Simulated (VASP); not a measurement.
AgBiSCl2, 10 atoms in the cell. Symmetry: Cmcm, No. 63, orthorhombic system. The conventional cell has a = 3.971 Å, b = 13.712 Å, c = 8.824 Å, α = 90.00°, β = 90.00°, γ = 90.00°. Around Ag (site symmetry 2/m) lie 2 S at 2.47 Å. Bi (site symmetry m2m) has 2 S at 2.65 Å and 2 Cl at 2.85 Å as nearest neighbours. S (site symmetry m2m) is surrounded by 2 Ag at 2.47 Å and 2 Bi at 2.65 Å. Around Cl (site symmetry m) lie 3 Bi at 2.85 to 3.18 Å and 2 Ag at 2.97 Å. 

| Quantity | Value |
| --- | --- |
| Program | VASP 6.6.1 |
| Task | relaxation of cell and atoms |
| Functional | PBEsol |
| Potentials or basis | VASP PAW PBE potentials, release 64 (Ag, Bi_d, S, Cl) |
| Cutoff | 600 eV |
| k mesh | 8 × 8 × 4 |
| Occupations | gaussian, width 0.03 eV |
| Spin | no spin polarisation |
| Further INCAR settings | ALGO = Normal; EDIFF = 1e-06; IBRION = 2; EDIFFG = -0.01; NSW = 90; ISIF = 3 |

Potentials or basis: VASP PAW PBE potentials, release 64 (Ag, Bi_d, S, Cl).

Launch:

```sh
$ cat potpaw_PBE.64/Ag/POTCAR potpaw_PBE.64/Bi_d/POTCAR potpaw_PBE.64/S/POTCAR potpaw_PBE.64/Cl/POTCAR > POTCAR
$ mpirun -np 4 vasp_std > vasp.out
```

Hardware: 4 MPI ranks on Intel(R) Xeon(R) 6975P-C (Granite Rapids), with other jobs on the host.

Q: How long does it take, and how much memory?

A: Run time: 44 min on 4 MPI ranks on Intel(R) Xeon(R) 6975P-C (Granite Rapids) (shared host), peak memory 1.2 GiB a rank. Counts: scf iterations 105, k points 63, ion steps 15.
